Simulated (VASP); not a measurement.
# LaIn (Pm-3m) in VASP: notebook

LaIn is run at these levels: PBEsol; tasks: single point.

All numbers are computed with VASP 6.6.1; they aren't measurements. Logs are shortened: lines on timing, memory, paths and dates and some standing lists are left out, and cuts for length are marked.

## 1. The cell of the first run

It takes space group Pm-3m (No. 221, cubic). Conventional cell: a = 3.656 Å, b = 3.656 Å, c = 3.656 Å, α = 90.00°, β = 90.00°, γ = 90.00°. Within 4.2 Å of La (site symmetry m-3m) lie 8 In at 3.17 Å and 6 La at 3.66 Å. Within 4.2 Å of In (site symmetry m-3m) lie 8 La at 3.17 Å and 6 In at 3.66 Å.

## 2. Single point, PBEsol

INCAR reads:

```
SYSTEM = LaIn
PREC = Accurate
ENCUT = 520
EDIFF = 1E-6
ISMEAR = -1
SIGMA = 0.1
LREAL = .False.
LASPH = .True.
NELM = 80
ALGO = Normal
ISIF = 2
LWAVE = .False.
LCHARG = .False.
GGA = PS
NBANDS = 19
```

KPOINTS reads:

```
Automatic mesh
0
Gamma
  12 12 12
  0 0 0
```

POSCAR reads:

```
LaIn
1.0
    3.6558018443      0.0000000000      0.0000000000
    0.0000000000      3.6558018443      0.0000000000
    0.0000000000      0.0000000000      3.6558018443
La In
1 1
Direct
    0.5000000000      0.5000000000      0.5000000000
    0.0000000000      0.0000000000      0.0000000000
```

Potentials or basis: VASP PAW PBE potentials, release 64 (La, In_d).

On the command line:

```bash
cat potpaw_PBE.64/La/POTCAR potpaw_PBE.64/In_d/POTCAR > POTCAR
mpirun -np 1 vasp_std > vasp.out
```

OUTCAR:

```text
SYSTEM = LaIn
   PREC = Accurate
   ENCUT = 520
   EDIFF = 1E-6
   ISMEAR = -1
   LREAL = .False.
   LASPH = .True.
   NELM = 80
   ISIF = 2
   GGA = PS

 ion  position               nearest neighbor table
   1  0.500  0.500  0.500-   2 3.17   2 3.17   2 3.17   2 3.17   2 3.17   2 3.17   2 3.17   2 3.17

   2  0.000  0.000  0.000-   1 3.17   1 3.17   1 3.17   1 3.17   1 3.17   1 3.17   1 3.17   1 3.17

  LATTYP: Found a simple cubic cell.
 ALAT       =     3.6558018443

  Lattice vectors:

 A1 = (   3.6558018443,   0.0000000000,   0.0000000000)
 A2 = (   0.0000000000,   3.6558018443,   0.0000000000)
 A3 = (   0.0000000000,   0.0000000000,   3.6558018443)

Analysis of symmetry for initial positions (statically):
=====================================================================
 Subroutine PRICEL returns:
 Original cell was already a primitive cell.

 Routine SETGRP: Setting up the symmetry group for a
 simple cubic supercell.

 Subroutine GETGRP returns: Found 48 space group operations
 (whereof 48 operations were pure point group operations)
 out of a pool of 48 trial point group operations.

The static configuration has the point symmetry O_h .

Analysis of symmetry for dynamics (positions and initial velocities):
=====================================================================
 Subroutine PRICEL returns:
 Original cell was already a primitive cell.

 Routine SETGRP: Setting up the symmetry group for a
 simple cubic supercell.

 Subroutine GETGRP returns: Found 48 space group operations
 (whereof 48 operations were pure point group operations)
 out of a pool of 48 trial point group operations.

The dynamic configuration has the point symmetry O_h .

 Subroutine INISYM returns: Found 48 space group operations
 (whereof 48 operations are pure point group operations),
 and found     1 'primitive' translations

----------------------------------------------------------------------------------------

                                     Primitive cell

  volume of cell :      48.8594

  direct lattice vectors                    reciprocal lattice vectors
     3.655801844  0.000000000  0.000000000     0.273537802  0.000000000  0.000000000
     0.000000000  3.655801844  0.000000000     0.000000000  0.273537802  0.000000000
     0.000000000  0.000000000  3.655801844     0.000000000  0.000000000  0.273537802

  length of vectors
     3.655801844  3.655801844  3.655801844     0.273537802  0.273537802  0.273537802

  position of ions in fractional coordinates (direct lattice)
     0.500000000  0.500000000  0.500000000
     0.000000000  0.000000000  0.000000000

  ion indices of the primitive-cell ions
   primitive index   ion index
                 1           1
                 2           2

----------------------------------------------------------------------------------------

 KPOINTS: Automatic mesh

Automatic generation of k-mesh.
 Grid dimensions read from file:
 generate k-points for:   12   12   12

 Generating k-lattice:

  Cartesian coordinates                     Fractional coordinates (reciprocal lattice)
     0.022794817  0.000000000  0.000000000     0.083333333  0.000000000  0.000000000
     0.000000000  0.022794817  0.000000000     0.000000000  0.083333333  0.000000000
     0.000000000  0.000000000  0.022794817     0.000000000  0.000000000  0.083333333

  Length of vectors
     0.022794817  0.022794817  0.022794817

  Shift w.r.t. Gamma in fractional coordinates (k-lattice)
     0.000000000  0.000000000  0.000000000

 Subroutine IBZKPT returns following result:
 ===========================================

 Found     84 irreducible k-points:

 Following reciprocal coordinates:
            Coordinates               Weight
  0.000000  0.000000  0.000000      1.000000
  0.083333  0.000000  0.000000      6.000000
  0.166667  0.000000  0.000000      6.000000
  0.250000  0.000000  0.000000      6.000000
  0.333333  0.000000  0.000000      6.000000
  0.416667  0.000000  0.000000      6.000000
[... 16 lines left out ...]
  0.333333  0.333333  0.000000     12.000000
  0.416667  0.333333  0.000000     24.000000
 [... further k-points ...]
   k-points           NKPTS =     84   k-points in BZ     NKDIM =     84   number of bands    NBANDS=     19
   number of dos      NEDOS =    301   number of ions     NIONS =      2
   total plane-waves  NPLWV =  21952
   dimension x,y,z NGX =    28 NGY =   28 NGZ =   28
   dimension x,y,z NGXF=    56 NGYF=   56 NGZF=   56
   ions per type =               1   1
   NGX,Y,Z   is equivalent  to a cutoff of  12.73, 12.73, 12.73 a.u.
   NGXF,Y,Z  is equivalent  to a cutoff of  25.47, 25.47, 25.47 a.u.
 SYSTEM =  LaIn
   PREC   = accura    normal or accurate (medium, high low for compatibility)
   ISTART =      0    job   : 0-new  1-cont  2-samecut
   ICHARG =      2    charge: 1-file 2-atom 10-const
   ISPIN  =      1    spin polarized calculation?
   LNONCOLLINEAR =      F non collinear calculations
   LSORBIT =      F    spin-orbit coupling
   LASPH  =      T    aspherical Exc in radial PAW
   ENCUT  =  520.0 eV  38.22 Ry    6.18 a.u.   6.80  6.80  6.80*2*pi/ulx,y,z
   NELM   =     80;   NELMIN=  2; NELMDL= -5     # of ELM steps
   EDIFF  = 0.1E-05   stopping-criterion for ELM
   LREAL  =      F    real-space projection
   EDIFFG = 0.1E-04   stopping-criterion for IOM
   NSW    =      0    number of steps for IOM
   IBRION =     -1    ionic relax: 0-MD 1-quasi-New 2-CG
   NFREE  =      0    steps in history (QN), initial steepest desc. (CG)
   ISIF   =      2    stress and relaxation
   ISYM   =      2    0-nonsym 1-usesym 2-fastsym
   POTIM  = 0.5000    time-step for ionic-motion
   TEBEG  =    0.0;   TEEND  =   0.0 temperature during run
   PSTRESS=    0.0 pullay stress
   NELECT =      24.0000    total number of electrons
   NUPDOWN=      -1.0000    fix difference up-down
   EMIN   =  10.00;   EMAX   =-10.00  energy-range for DOS
   EFERMI =   0.00;   METHOD = LEGACY
   ISMEAR =    -1;   SIGMA  =   0.10  broadening in eV -4-tet -1-fermi 0-gaus
   EFERMI_NEDOS =   21; number of points for ismear=-14 and -15
   IALGO  =     38    algorithm
   IMIX   =      4    mixing-type and parameters
     AMIX     =   0.40;   BMIX     =  1.00
     AMIX_MAG =   1.60;   BMIX_MAG =  1.00
  volume/ion in A,a.u.               =      24.43       164.86
  Fermi-wavevector in a.u.,A,eV,Ry     =   1.291703  2.440964 22.701268  1.668496
  Thomas-Fermi vector in A             =   2.423456
   LORBIT       =      0    0 simple, 1 ext, 2 COOP (PROOUT), +10 PAW based schemes
   GGA     = PS    functional components
   LHFCALC =     F    Hartree Fock is set to
   AEXX    =    0.0000 exact exchange contribution
   IVDW    =     0    specifies the selected vdW correction
   LEPSILON=     F    determine dielectric tensor
   LRPA    =     F    only Hartree local field effects (RPA)
 non-spin polarized calculation
  energy-cutoff  :      520.00
  volume of cell :       48.86
 maximum number of plane-waves:      1357
 NGX is ok and might be reduce to    28
   NGX = 13   NGY = 13   NGZ = 13

 number of electron      24.0000005 magnetization

 Free energy of the ion-electron system (eV)
  ---------------------------------------------------
  ext. energy  EPLUGINS =         0.00000000
  ---------------------------------------------------
  free energy    TOTEN  =        -8.99974080 eV

  energy without entropy =       -8.96494608  energy(sigma->0) =       -8.98234344

 E-fermi :  10.3927     XC(G=0): -11.1705

 val. band max:       10.3803337826   @ k =   0.4167   0.1667   0.0000
 cond. band min:      10.4049226794   @ k =   0.5000   0.0833   0.0833
 fundamental gap:      0.0245888968
 Fermi energy:        10.3926789427

 k-point     1 :       0.0000    0.0000    0.0000
  band No.  band energies     occupation
      1     -22.0097      2.00000
      2      -5.3986      2.00000
      3      -5.3986      2.00000
      4      -5.3986      2.00000
      5      -3.9842      2.00000
      6      -3.9842      2.00000
[... 11 lines left out ...]
     18      12.7852      0.00000
     19      13.1175      0.00000

 k-point     2 :       0.0833    0.0000    0.0000
  band No.  band energies     occupation
      1     -22.0029      2.00000
      2      -5.4984      2.00000
      3      -5.4054      2.00000
      4      -5.4054      2.00000
      5      -3.9827      2.00000
      6      -3.9631      2.00000
[... 11 lines left out ...]
     18      12.7884      0.00000
     19      13.1143      0.00000

 k-point     3 :       0.1667    0.0000    0.0000
  band No.  band energies     occupation
      1     -21.9842      2.00000
      2      -5.7538      2.00000
      3      -5.4237      2.00000
      4      -5.4237      2.00000
      5      -3.9784      2.00000
      6      -3.9111      2.00000
[... 11 lines left out ...]
     18      12.8054      0.00000
     19      13.1057      0.00000

 k-point     4 :       0.2500    0.0000    0.0000
  band No.  band energies     occupation
      1     -21.9584      2.00000
      2      -6.0714      2.00000
      3      -5.4476      2.00000
      4      -5.4476      2.00000
      5      -3.9725      2.00000
      6      -3.8595      2.00000
[... 11 lines left out ...]
     18      12.8393      0.00000
     19      13.0940      0.00000

 k-point     5 :       0.3333    0.0000    0.0000
  band No.  band energies     occupation
      1     -21.9324      2.00000
      2      -6.3624      2.00000
      3      -5.4704      2.00000
      4      -5.4704      2.00000
      5      -3.9666      2.00000
      6      -3.8570      2.00000
[... 11 lines left out ...]
     18      12.8778      0.00000
     19      13.0825      0.00000
[... 334 lines left out ...]
      2      -6.4182      2.00000
      3      -5.9119      2.00000
      4      -5.3523      2.00000
      5      -3.9132      2.00000
      6      -3.8966      2.00000
[... 11 lines left out ...]
     18      13.0623      0.00000
     19      13.0648      0.00000

 k-point    22 :       0.5000    0.2500    0.0000
  band No.  band energies     occupation
      1     -21.8603      2.00000
      2      -6.4791      2.00000
      3      -5.9041      2.00000
      4      -5.3457      2.00000
      5      -3.9103      2.00000
      6      -3.8929      2.00000
[... 11 lines left out ...]
     18      13.0633      0.00000
     19      13.0666      0.00000

 k-point    23 :       0.3333    0.3333    0.0000
  band No.  band energies     occupation
      1     -21.8612      2.00000
      2      -6.2309      2.00000
      3      -6.1176      2.00000
      4      -5.3172      2.00000
      5      -3.9140      2.00000
      6      -3.9122      2.00000
[... 11 lines left out ...]
     18      13.0650      0.00000
     19      13.1523      0.00000

 k-point    24 :       0.4167    0.3333    0.0000
  band No.  band energies     occupation
      1     -21.8436      2.00000
      2      -6.3435      2.00000
      3      -6.1226      2.00000
      4      -5.2766      2.00000
      5      -3.9155      2.00000
      6      -3.9091      2.00000
[... 11 lines left out ...]
     18      13.0714      0.00000
     19      13.2228      0.00000

 [... further k-points ...]

------------------------ aborting loop because EDIFF is reached ----------------------------------------

  FORCE on cell =-STRESS in cart. coord.  units (eV):
  Direction    XX          YY          ZZ          XY          YZ          ZX
  --------------------------------------------------------------------------------------
  -------------------------------------------------------------------------------------
  Total        4.5741720      4.5741720      4.5741720     -0.0000000     -0.0000000     -0.0000000
  in kB      149.9944295    149.9944295    149.9944295     -0.0000000     -0.0000000     -0.0000000
  external PRESSURE =     149.9944295 kB  Pullay stress =       0.0000000 kB

 VOLUME and BASIS-vectors are now :
 -----------------------------------------------------------------------------
  energy-cutoff  :      520.00
  volume of cell :       48.86
      direct lattice vectors                 reciprocal lattice vectors
     3.655801844  0.000000000  0.000000000     0.273537802  0.000000000  0.000000000
     0.000000000  3.655801844  0.000000000     0.000000000  0.273537802  0.000000000
     0.000000000  0.000000000  3.655801844     0.000000000  0.000000000  0.273537802

 POSITION                                       TOTAL-FORCE (eV/Angst)
 -----------------------------------------------------------------------------------
      1.82790      1.82790      1.82790         0.000000      0.000000      0.000000
      0.00000      0.00000      0.00000         0.000000      0.000000      0.000000
 -----------------------------------------------------------------------------------
    total drift:                               -0.000000      0.000000      0.000000

  FREE ENERGIE OF THE ION-ELECTRON SYSTEM (eV)
  ---------------------------------------------------
  free  energy   TOTEN  =        -8.9997408011 eV

  energy  without entropy=       -8.9649460848  energy(sigma->0) =       -8.98234344
```

It took 42 s on 1 thread of Intel Xeon Platinum 8488C (Sapphire Rapids), shared host; peak memory 0.23 GiB.

What came out:

```
Free energy            : -8.9997 eV
Pressure               : 15.0 GPa
Band gap on the k mesh : zero (bands 12 and 13 overlap by 3.08 eV)
```

Levels at points of the mesh, in eV from the Fermi level:
```
           k point  band 10  band 11  band 12  band 13  band 14  band 15
(0.00, 0.00, 0.00)    -7.65    -0.77    -0.77     1.98     1.98     1.98
(0.50, 0.00, 0.00)    -4.56    -3.50    -0.27     0.52     0.52     1.95
(0.50, 0.50, 0.00)    -5.83    -0.20    -0.20     0.14     1.98     2.39
(0.50, 0.50, 0.50)    -3.21    -3.21    -3.21    -2.93     2.49     2.49
```

Caveat: the cell stands under pressure; the PAW data sets were made with another functional, which shifts forces and pressure a little; spin-orbit coupling is left out, which moves the levels of the heavy elements.

## 3. Single point, PBEsol

This run uses another cell than the first one, of 25.69 Å³/atom.

INCAR reads:

```
PREC = Accurate
ENCUT = 520
EDIFF = 1E-6
ISMEAR = -1
SIGMA = 0.1
LREAL = F
LASPH = T
NELM = 100
ALGO = Normal
ISIF = 2
LWAVE = F
LCHARG = F
GGA = PS
NBANDS = 19
```

KPOINTS reads:

```
Automatic mesh
0
Gamma
  12 12 12
```

POSCAR reads:

```
LaIn
1.0
    3.7174144752      0.0000000000      0.0000000000
    0.0000000000      3.7174144752      0.0000000000
    0.0000000000      0.0000000000      3.7174144752
La In
1 1
Direct
    0.5000000000      0.5000000000      0.5000000000
    0.0000000000      0.0000000000      0.0000000000
```

Potentials or basis: VASP PAW PBE potentials, release 64 (La, In_d).

On the command line:

```bash
cat potpaw_PBE.64/La/POTCAR potpaw_PBE.64/In_d/POTCAR > POTCAR
mpirun -np 1 vasp_std > vasp.out
```

Run time: 43 s. Hardware: 1 thread of Intel Xeon Platinum 8488C (Sapphire Rapids), shared host; peak memory 0.24 GiB.

Results (log left out):

| Quantity | Value |
| --- | --- |
| Free energy | -9.1949 eV |
| Pressure | 10.0 GPa |
| Band gap on the k mesh | zero (bands 12 and 13 overlap by 3.10 eV) |

Levels at points of the mesh, in eV from the Fermi level:
```csv
k point,band 8,band 9,band 10,band 11,band 12,band 13,band 14,band 15,band 16,band 17
"(0.00, 0.00, 0.00)",-14.19,-14.19,-7.51,-0.69,-0.69,1.87,1.87,1.87,2.28,2.28
"(0.50, 0.00, 0.00)",-14.03,-14.03,-4.65,-3.41,-0.18,0.54,0.54,1.87,2.21,2.39
"(0.50, 0.50, 0.00)",-14.21,-14.05,-5.67,-0.27,-0.27,0.11,1.89,2.25,2.25,2.58
"(0.50, 0.50, 0.50)",-13.98,-13.98,-3.02,-3.02,-3.02,-2.96,2.35,2.35,2.35,2.66
```

Caveat: the cell stands under pressure; the PAW data sets were made with another functional, which shifts forces and pressure a little; spin-orbit coupling is left out, which moves the levels of the heavy elements.

The gap in the log of VASP goes by the Fermi energy; the results here count the filled bands.